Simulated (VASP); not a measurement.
# Si11N15Cl (a cell with a defect) in VASP: further runs

The runs below take Si11N15Cl (a cell with a defect) through single point, with PBE.

Everything below comes from runs of VASP 6.6.1. Logs are shortened: lines on timing, memory, paths and dates and some standing lists are left out, and cuts for length are marked.

**1. The cell of the first run**

The cell holds a defect, 27 atoms: a = 7.663 Å, b = 7.663 Å, c = 5.852 Å, α = 90.00°, β = 90.00°, γ = 120.00°.

**2. Single point, PBE**

Contents of INCAR:

```
SYSTEM = Si11N15Cl
PREC     = Accurate       ! precision mode
ENCUT    = 520            ! plane-wave cutoff, eV
EDIFF    = 1E-6           ! SCF threshold, eV
ISMEAR   = -1             ! smearing method
SIGMA    = 0.01           ! smearing width, eV
LREAL    = .False.        ! projectors in reciprocal space
LASPH    = .True.         ! aspherical terms in the spheres
NELM     = 120            ! most SCF steps
ALGO     = Normal         ! electronic algorithm
ISIF     = 2              ! what is computed and relaxed
LWAVE    = .False.        ! write WAVECAR
LCHARG   = .False.        ! write CHGCAR
GGA      = PE             ! functional
NBANDS   = 82             ! bands
GGA_COMPAT= .False.
```

Contents of KPOINTS:

```
regular mesh
0
Gamma
  1 1 1
  0 0 0
```

Contents of POSCAR:

```
Si11N15Cl
1.0
    7.6633883346      0.0000000000      0.0000000000
   -3.8316941673      6.6366889768      0.0000000000
    0.0000000000      0.0000000000      5.8522779955
Si N Cl
11 15 1
Direct
    0.2313249040      0.8301824753      0.3867119059
    0.4127417719      0.2055951715      0.1269964580
    0.8202618513      0.5831902813      0.1263876640
    0.1722320820      0.4172040058      0.3621764282
    0.5873529212      0.7576196226      0.3698560582
    0.7706533908      0.1697633786      0.1260443085
    0.2314614154      0.8304882461      0.8620628478
    0.8489871852      0.6338502793      0.6263131977
    0.1731716596      0.4170012683      0.8870753798
    0.5871768162      0.7570066529      0.8795454513
    0.7931675067      0.1460392739      0.6260159606
    0.3334157230      0.6717553489      0.3747579994
    0.6660399842      0.3214739747      0.1304090320
    0.9662426378      0.6629422626      0.3719577651
    0.2974157861      0.9550591087      0.1246274279
    0.6747164194      0.6990257439      0.1251335385
    0.3262003167      0.3309489345      0.2760507902
    0.0171337995      0.3525509389      0.1237722657
    0.7115710223      0.0226065750      0.3717357880
    0.3334779659      0.6715282747      0.8688992843
    0.9665171733      0.6648692406      0.8806940840
    0.2764790249      0.9641328663      0.6242680594
    0.6700280367      0.7034878291      0.6244579489
    0.3307930496      0.3359198103      0.9788143706
    0.0459942900      0.3226686055      0.6244031427
    0.7117978746      0.0220216459      0.8797489476
    0.6300857978      0.3133175663      0.6322773893
```

Potentials or basis: VASP PAW PBE potentials, release 64 (Si, N, Cl).

The run is started by

```sh
> cat potpaw_PBE.64/Si/POTCAR potpaw_PBE.64/N/POTCAR potpaw_PBE.64/Cl/POTCAR > POTCAR
> mpirun -np 1 vasp_gam > vasp.out
```

OUTCAR:

```text
SYSTEM = Si11N15Cl
   PREC = Accurate
   ENCUT = 520
   EDIFF = 1E-6
   ISMEAR = -1
   LREAL = .False.
   LASPH = .True.
   NELM = 120
   ISIF = 2
   GGA = PE

 ion  position               nearest neighbor table
   1  0.231  0.830  0.387-  22 1.66  15 1.74  12 1.74  14 1.78   7 2.78   8 2.90   2 2.92   4 2.97
                             5 3.05   7 3.07   3 3.14
   2  0.413  0.206  0.127-  17 1.66  15 1.66  24 1.66  13 1.68   6 2.89   1 2.92   7 2.93   3 3.01

   3  0.820  0.583  0.126-  14 1.73  21 1.74  16 1.74  13 1.75   8 2.95   8 2.95   6 3.00   2 3.01
                             5 3.06  10 3.07   1 3.14
   4  0.172  0.417  0.362-  17 1.69  12 1.71  18 1.74  25 1.76   9 2.78   5 2.94   1 2.97  11 3.02
                             6 3.02   9 3.07
   5  0.587  0.758  0.370-  12 1.71  16 1.73  23 1.75  19 1.76  10 2.87   4 2.94  10 2.98  11 2.98
                             8 3.01   1 3.05   3 3.06   6 3.09
   6  0.771  0.170  0.126-  18 1.70  13 1.71  19 1.74  26 1.75   2 2.89  11 2.94  11 2.94   3 3.00
                             4 3.02   9 3.04   5 3.09  10 3.10
   7  0.231  0.830  0.862-  22 1.66  15 1.75  20 1.75  21 1.78   1 2.78   8 2.89   2 2.93   9 2.97
                            10 3.05   1 3.07
   8  0.849  0.634  0.626-  21 1.69  14 1.69  23 1.70  27 2.17   7 2.89   1 2.90   3 2.95   3 2.95
                            10 3.00   5 3.01
   9  0.173  0.417  0.887-  24 1.70  20 1.71  18 1.73  25 1.77   4 2.78  10 2.93   7 2.97  11 3.01
                             6 3.04   4 3.07
  10  0.587  0.757  0.880-  20 1.71  16 1.74  23 1.75  26 1.76   5 2.87   9 2.93  11 2.98   5 2.98
                             8 3.00   7 3.05   3 3.07   6 3.10
  11  0.793  0.146  0.626-  26 1.70  19 1.71  25 1.72  27 2.19   6 2.94   6 2.94  10 2.98   5 2.98
                             9 3.01   4 3.02
  12  0.333  0.672  0.375-   4 1.71   5 1.71   1 1.74
  13  0.666  0.321  0.130-   2 1.68   6 1.71   3 1.75
  14  0.966  0.663  0.372-   8 1.69   3 1.73   1 1.78
  15  0.297  0.955  0.125-   2 1.66   1 1.74   7 1.75
  16  0.675  0.699  0.125-   5 1.73  10 1.74   3 1.74
  17  0.326  0.331  0.276-   2 1.66   4 1.69  24 1.74
  18  0.017  0.353  0.124-   6 1.70   9 1.73   4 1.74
  19  0.712  0.023  0.372-  11 1.71   6 1.74   5 1.76
  20  0.333  0.672  0.869-   9 1.71  10 1.71   7 1.75
  21  0.967  0.665  0.881-   8 1.69   3 1.74   7 1.78
  22  0.276  0.964  0.624-   1 1.66   7 1.66
  23  0.670  0.703  0.624-   8 1.70   5 1.75  10 1.75
  24  0.331  0.336  0.979-   2 1.66   9 1.70  17 1.74
  25  0.046  0.323  0.624-  11 1.72   4 1.76   9 1.77
  26  0.712  0.022  0.880-  11 1.70   6 1.75  10 1.76
  27  0.630  0.313  0.632-   8 2.17  11 2.19

  LATTYP: Found a hexagonal cell.
 ALAT       =     7.6633883346
 C/A-ratio  =     0.7636671587

  Lattice vectors:

 A1 = (   7.6633883346,   0.0000000000,   0.0000000000)
 A2 = (  -3.8316941673,   6.6366889768,   0.0000000000)
 A3 = (   0.0000000000,   0.0000000000,   5.8522779955)

Analysis of symmetry for initial positions (statically):
=====================================================================
 Subroutine PRICEL returns:
 Original cell was already a primitive cell.

 Routine SETGRP: Setting up the symmetry group for a
 hexagonal supercell.

 Subroutine GETGRP returns: Found  1 space group operations
 (whereof  1 operations were pure point group operations)
 out of a pool of 24 trial point group operations.

The static configuration has the point symmetry C_1 .

Analysis of symmetry for dynamics (positions and initial velocities):
=====================================================================
 Subroutine PRICEL returns:
 Original cell was already a primitive cell.

 Routine SETGRP: Setting up the symmetry group for a
 hexagonal supercell.

 Subroutine GETGRP returns: Found  1 space group operations
 (whereof  1 operations were pure point group operations)
 out of a pool of 24 trial point group operations.

The dynamic configuration has the point symmetry C_1 .

 Subroutine INISYM returns: Found  1 space group operations
 (whereof  1 operations are pure point group operations),
 and found     1 'primitive' translations

----------------------------------------------------------------------------------------

                                     Primitive cell

  volume of cell :     297.6441

  direct lattice vectors                    reciprocal lattice vectors
     7.663388335  0.000000000  0.000000000     0.130490581  0.075338772  0.000000000
    -3.831694167  6.636688977  0.000000000     0.000000000  0.150677545  0.000000000
     0.000000000  0.000000000  5.852277995     0.000000000  0.000000000  0.170873633

  length of vectors
     7.663388335  7.663388335  5.852277995     0.150677545  0.150677545  0.170873633

  position of ions in fractional coordinates (direct lattice)
     0.231324904  0.830182475  0.386711906
     0.412741772  0.205595172  0.126996458
     0.820261851  0.583190281  0.126387664
     0.172232082  0.417204006  0.362176428
     0.587352921  0.757619623  0.369856058
     0.770653391  0.169763379  0.126044308
[... 19 lines left out ...]
     0.711797875  0.022021646  0.879748948
     0.630085798  0.313317566  0.632277389

  ion indices of the primitive-cell ions
   primitive index   ion index
                 1           1
                 2           2
                 3           3
                 4           4
                 5           5
                 6           6
[... 19 lines left out ...]
                26          26
                27          27

----------------------------------------------------------------------------------------

 KPOINTS: regular mesh

Automatic generation of k-mesh.
 Grid dimensions read from file:
 generate k-points for:    1    1    1

 Generating k-lattice:

  Cartesian coordinates                     Fractional coordinates (reciprocal lattice)
     0.130490581  0.075338772  0.000000000     1.000000000 -0.000000000  0.000000000
     0.000000000  0.150677545  0.000000000     0.000000000  1.000000000  0.000000000
     0.000000000  0.000000000  0.170873633     0.000000000  0.000000000  1.000000000

  Length of vectors
     0.150677545  0.150677545  0.170873633

  Shift w.r.t. Gamma in fractional coordinates (k-lattice)
     0.000000000  0.000000000  0.000000000

 Subroutine IBZKPT returns following result:
 ===========================================

 Found      1 irreducible k-points:

 Following reciprocal coordinates:
            Coordinates               Weight
  0.000000  0.000000  0.000000      1.000000
   k-points           NKPTS =      1   k-points in BZ     NKDIM =      1   number of bands    NBANDS=     82
   number of dos      NEDOS =    301   number of ions     NIONS =     27
   total plane-waves  NPLWV = 172800
   dimension x,y,z NGX =    60 NGY =   60 NGZ =   48
   dimension x,y,z NGXF=   120 NGYF=  120 NGZF=   96
   ions per type =              11  15   1
   NGX,Y,Z   is equivalent  to a cutoff of  13.02, 13.02, 13.64 a.u.
   NGXF,Y,Z  is equivalent  to a cutoff of  26.03, 26.03, 27.27 a.u.
 SYSTEM =  Si11N15Cl
   PREC   = accura    normal or accurate (medium, high low for compatibility)
   ISTART =      0    job   : 0-new  1-cont  2-samecut
   ICHARG =      2    charge: 1-file 2-atom 10-const
   ISPIN  =      1    spin polarized calculation?
   LNONCOLLINEAR =      F non collinear calculations
   LSORBIT =      F    spin-orbit coupling
   LASPH  =      T    aspherical Exc in radial PAW
   ENCUT  =  520.0 eV  38.22 Ry    6.18 a.u.  14.25 14.25 10.88*2*pi/ulx,y,z
   NELM   =    120;   NELMIN=  2; NELMDL= -5     # of ELM steps
   EDIFF  = 0.1E-05   stopping-criterion for ELM
   LREAL  =      F    real-space projection
   EDIFFG = 0.1E-04   stopping-criterion for IOM
   NSW    =      0    number of steps for IOM
   IBRION =     -1    ionic relax: 0-MD 1-quasi-New 2-CG
   NFREE  =      0    steps in history (QN), initial steepest desc. (CG)
   ISIF   =      2    stress and relaxation
   ISYM   =      2    0-nonsym 1-usesym 2-fastsym
   POTIM  = 0.5000    time-step for ionic-motion
   TEBEG  =    0.0;   TEEND  =   0.0 temperature during run
   PSTRESS=    0.0 pullay stress
   NELECT =     126.0000    total number of electrons
   NUPDOWN=      -1.0000    fix difference up-down
   EMIN   =  10.00;   EMAX   =-10.00  energy-range for DOS
   EFERMI =   0.00;   METHOD = LEGACY
   ISMEAR =    -1;   SIGMA  =   0.01  broadening in eV -4-tet -1-fermi 0-gaus
   EFERMI_NEDOS =   21; number of points for ismear=-14 and -15
   IALGO  =     38    algorithm
   IMIX   =      4    mixing-type and parameters
     AMIX     =   0.40;   BMIX     =  1.00
     AMIX_MAG =   1.60;   BMIX_MAG =  1.00
  volume/ion in A,a.u.               =      11.02        74.39
  Fermi-wavevector in a.u.,A,eV,Ry     =   1.229228  2.322905 20.558438  1.511003
  Thomas-Fermi vector in A             =   2.364124
   LORBIT       =      0    0 simple, 1 ext, 2 COOP (PROOUT), +10 PAW based schemes
   GGA     = PE    functional components
   LHFCALC =     F    Hartree Fock is set to
   AEXX    =    0.0000 exact exchange contribution
   IVDW    =     0    specifies the selected vdW correction
   LEPSILON=     F    determine dielectric tensor
   LRPA    =     F    only Hartree local field effects (RPA)
 non-spin polarized calculation
  energy-cutoff  :      520.00
  volume of cell :      297.64
 maximum number of plane-waves:      3980
 NGX is ok and might be reduce to    60
   NGX = 29   NGY = 29   NGZ = 21

 number of electron     126.0000002 magnetization

 Free energy of the ion-electron system (eV)
  ---------------------------------------------------
  ext. energy  EPLUGINS =         0.00000000
  ---------------------------------------------------
  free energy    TOTEN  =      -204.50233185 eV

  energy without entropy =     -204.50233185  energy(sigma->0) =     -204.50233185

 E-fermi :   6.4148     XC(G=0): -10.5296

 val. band max:        6.1724348833   @ k =   0.0000   0.0000   0.0000
 cond. band min:       9.3347256901   @ k =   0.0000   0.0000   0.0000
 fundamental gap:      3.1622908069
 Fermi energy:         6.4147831899

 k-point     1 :       0.0000    0.0000    0.0000
  band No.  band energies     occupation
      1     -12.1999      2.00000
      2     -11.2498      2.00000
      3     -10.6040      2.00000
      4     -10.3704      2.00000
      5     -10.0819      2.00000
      6      -9.8564      2.00000
[... 67 lines left out ...]
     74      11.8904      0.00000
     75      12.5545      0.00000
 [bands above 75 left out]

------------------------ aborting loop because EDIFF is reached ----------------------------------------

  FORCE on cell =-STRESS in cart. coord.  units (eV):
  Direction    XX          YY          ZZ          XY          YZ          ZX
  --------------------------------------------------------------------------------------
  -------------------------------------------------------------------------------------
  Total       15.5257501     12.5326121     20.2432497     -4.6680376      0.2216243      0.1985231
  in kB       83.5729874     67.4613354    108.9666422    -25.1274073      1.1929735      1.0686225
  external PRESSURE =      86.6669883 kB  Pullay stress =       0.0000000 kB

 VOLUME and BASIS-vectors are now :
 -----------------------------------------------------------------------------
  energy-cutoff  :      520.00
  volume of cell :      297.64
      direct lattice vectors                 reciprocal lattice vectors
     7.663388335  0.000000000  0.000000000     0.130490581  0.075338772  0.000000000
    -3.831694167  6.636688977  0.000000000     0.000000000  0.150677545  0.000000000
     0.000000000  0.000000000  5.852277995     0.000000000  0.000000000  0.170873633

 POSITION                                       TOTAL-FORCE (eV/Angst)
 -----------------------------------------------------------------------------------
     -1.40827      5.50966      2.26315        -0.391884      0.066987      0.121802
      2.37522      1.36447      0.74322         0.349396      0.234011      0.001621
      4.05138      3.87045      0.73966         0.257945      0.178607      0.009222
     -0.27872      2.76885      2.11956        -0.441226     -0.050440      0.153537
      1.59815      5.02809      2.16450         0.418698     -0.061594      0.020836
      5.25533      1.12667      0.73765         0.042435     -0.020215     -0.038989
[... 19 lines left out ...]
      5.37040      0.14615      5.14854         0.027399      0.532439     -0.016965
      3.62806      2.07939      3.70026        -0.147757     -0.025494     -0.159140
 -----------------------------------------------------------------------------------
    total drift:                                0.000376     -0.000855     -0.000386

  FREE ENERGIE OF THE ION-ELECTRON SYSTEM (eV)
  ---------------------------------------------------
  free  energy   TOTEN  =      -204.5023318530 eV

  energy  without entropy=     -204.5023318530  energy(sigma->0) =     -204.50233185
```

Run time: 50 s. Hardware: 1 thread of Intel Xeon 8481C, shared host; peak memory 0.4 GiB.

Results:

* Free energy: -204.5023 eV
* Pressure: 8.7 GPa
* Largest force: 1.190 eV/Å

Forces on the atoms (eV/Å):
```
Si  -0.392  0.067  0.122
Si   0.349  0.234  0.002
Si   0.258  0.179  0.009
Si  -0.441 -0.050  0.154
Si   0.419 -0.062  0.021
Si   0.042 -0.020 -0.039
Si  -0.362  0.080 -0.075
Si   0.514  0.369 -0.036
Si  -0.409 -0.064 -0.200
Si   0.421 -0.053  0.004
Si   0.238 -0.184 -0.038
N    0.001 -0.066  0.158
N   -0.024 -0.412 -0.078
N   -0.276  0.086  0.192
N    0.353 -0.472 -0.050
N   -0.376  0.249  0.026
N    0.186  0.000 -0.062
N    0.063  0.279  0.026
N    0.043  0.498  0.099
N   -0.041 -0.044  0.029
N   -0.279  0.058 -0.222
N   -0.129 -1.183  0.006
N   -0.504  0.394  0.054
N    0.139 -0.096 -0.015
N    0.327 -0.291  0.090
N    0.027  0.532 -0.017
Cl  -0.148 -0.025 -0.159
```

Caveat: the k points lie up to 1.07 Å⁻¹ apart, too coarse for converged energies, forces and pressures.

[end of part 1 of 2]
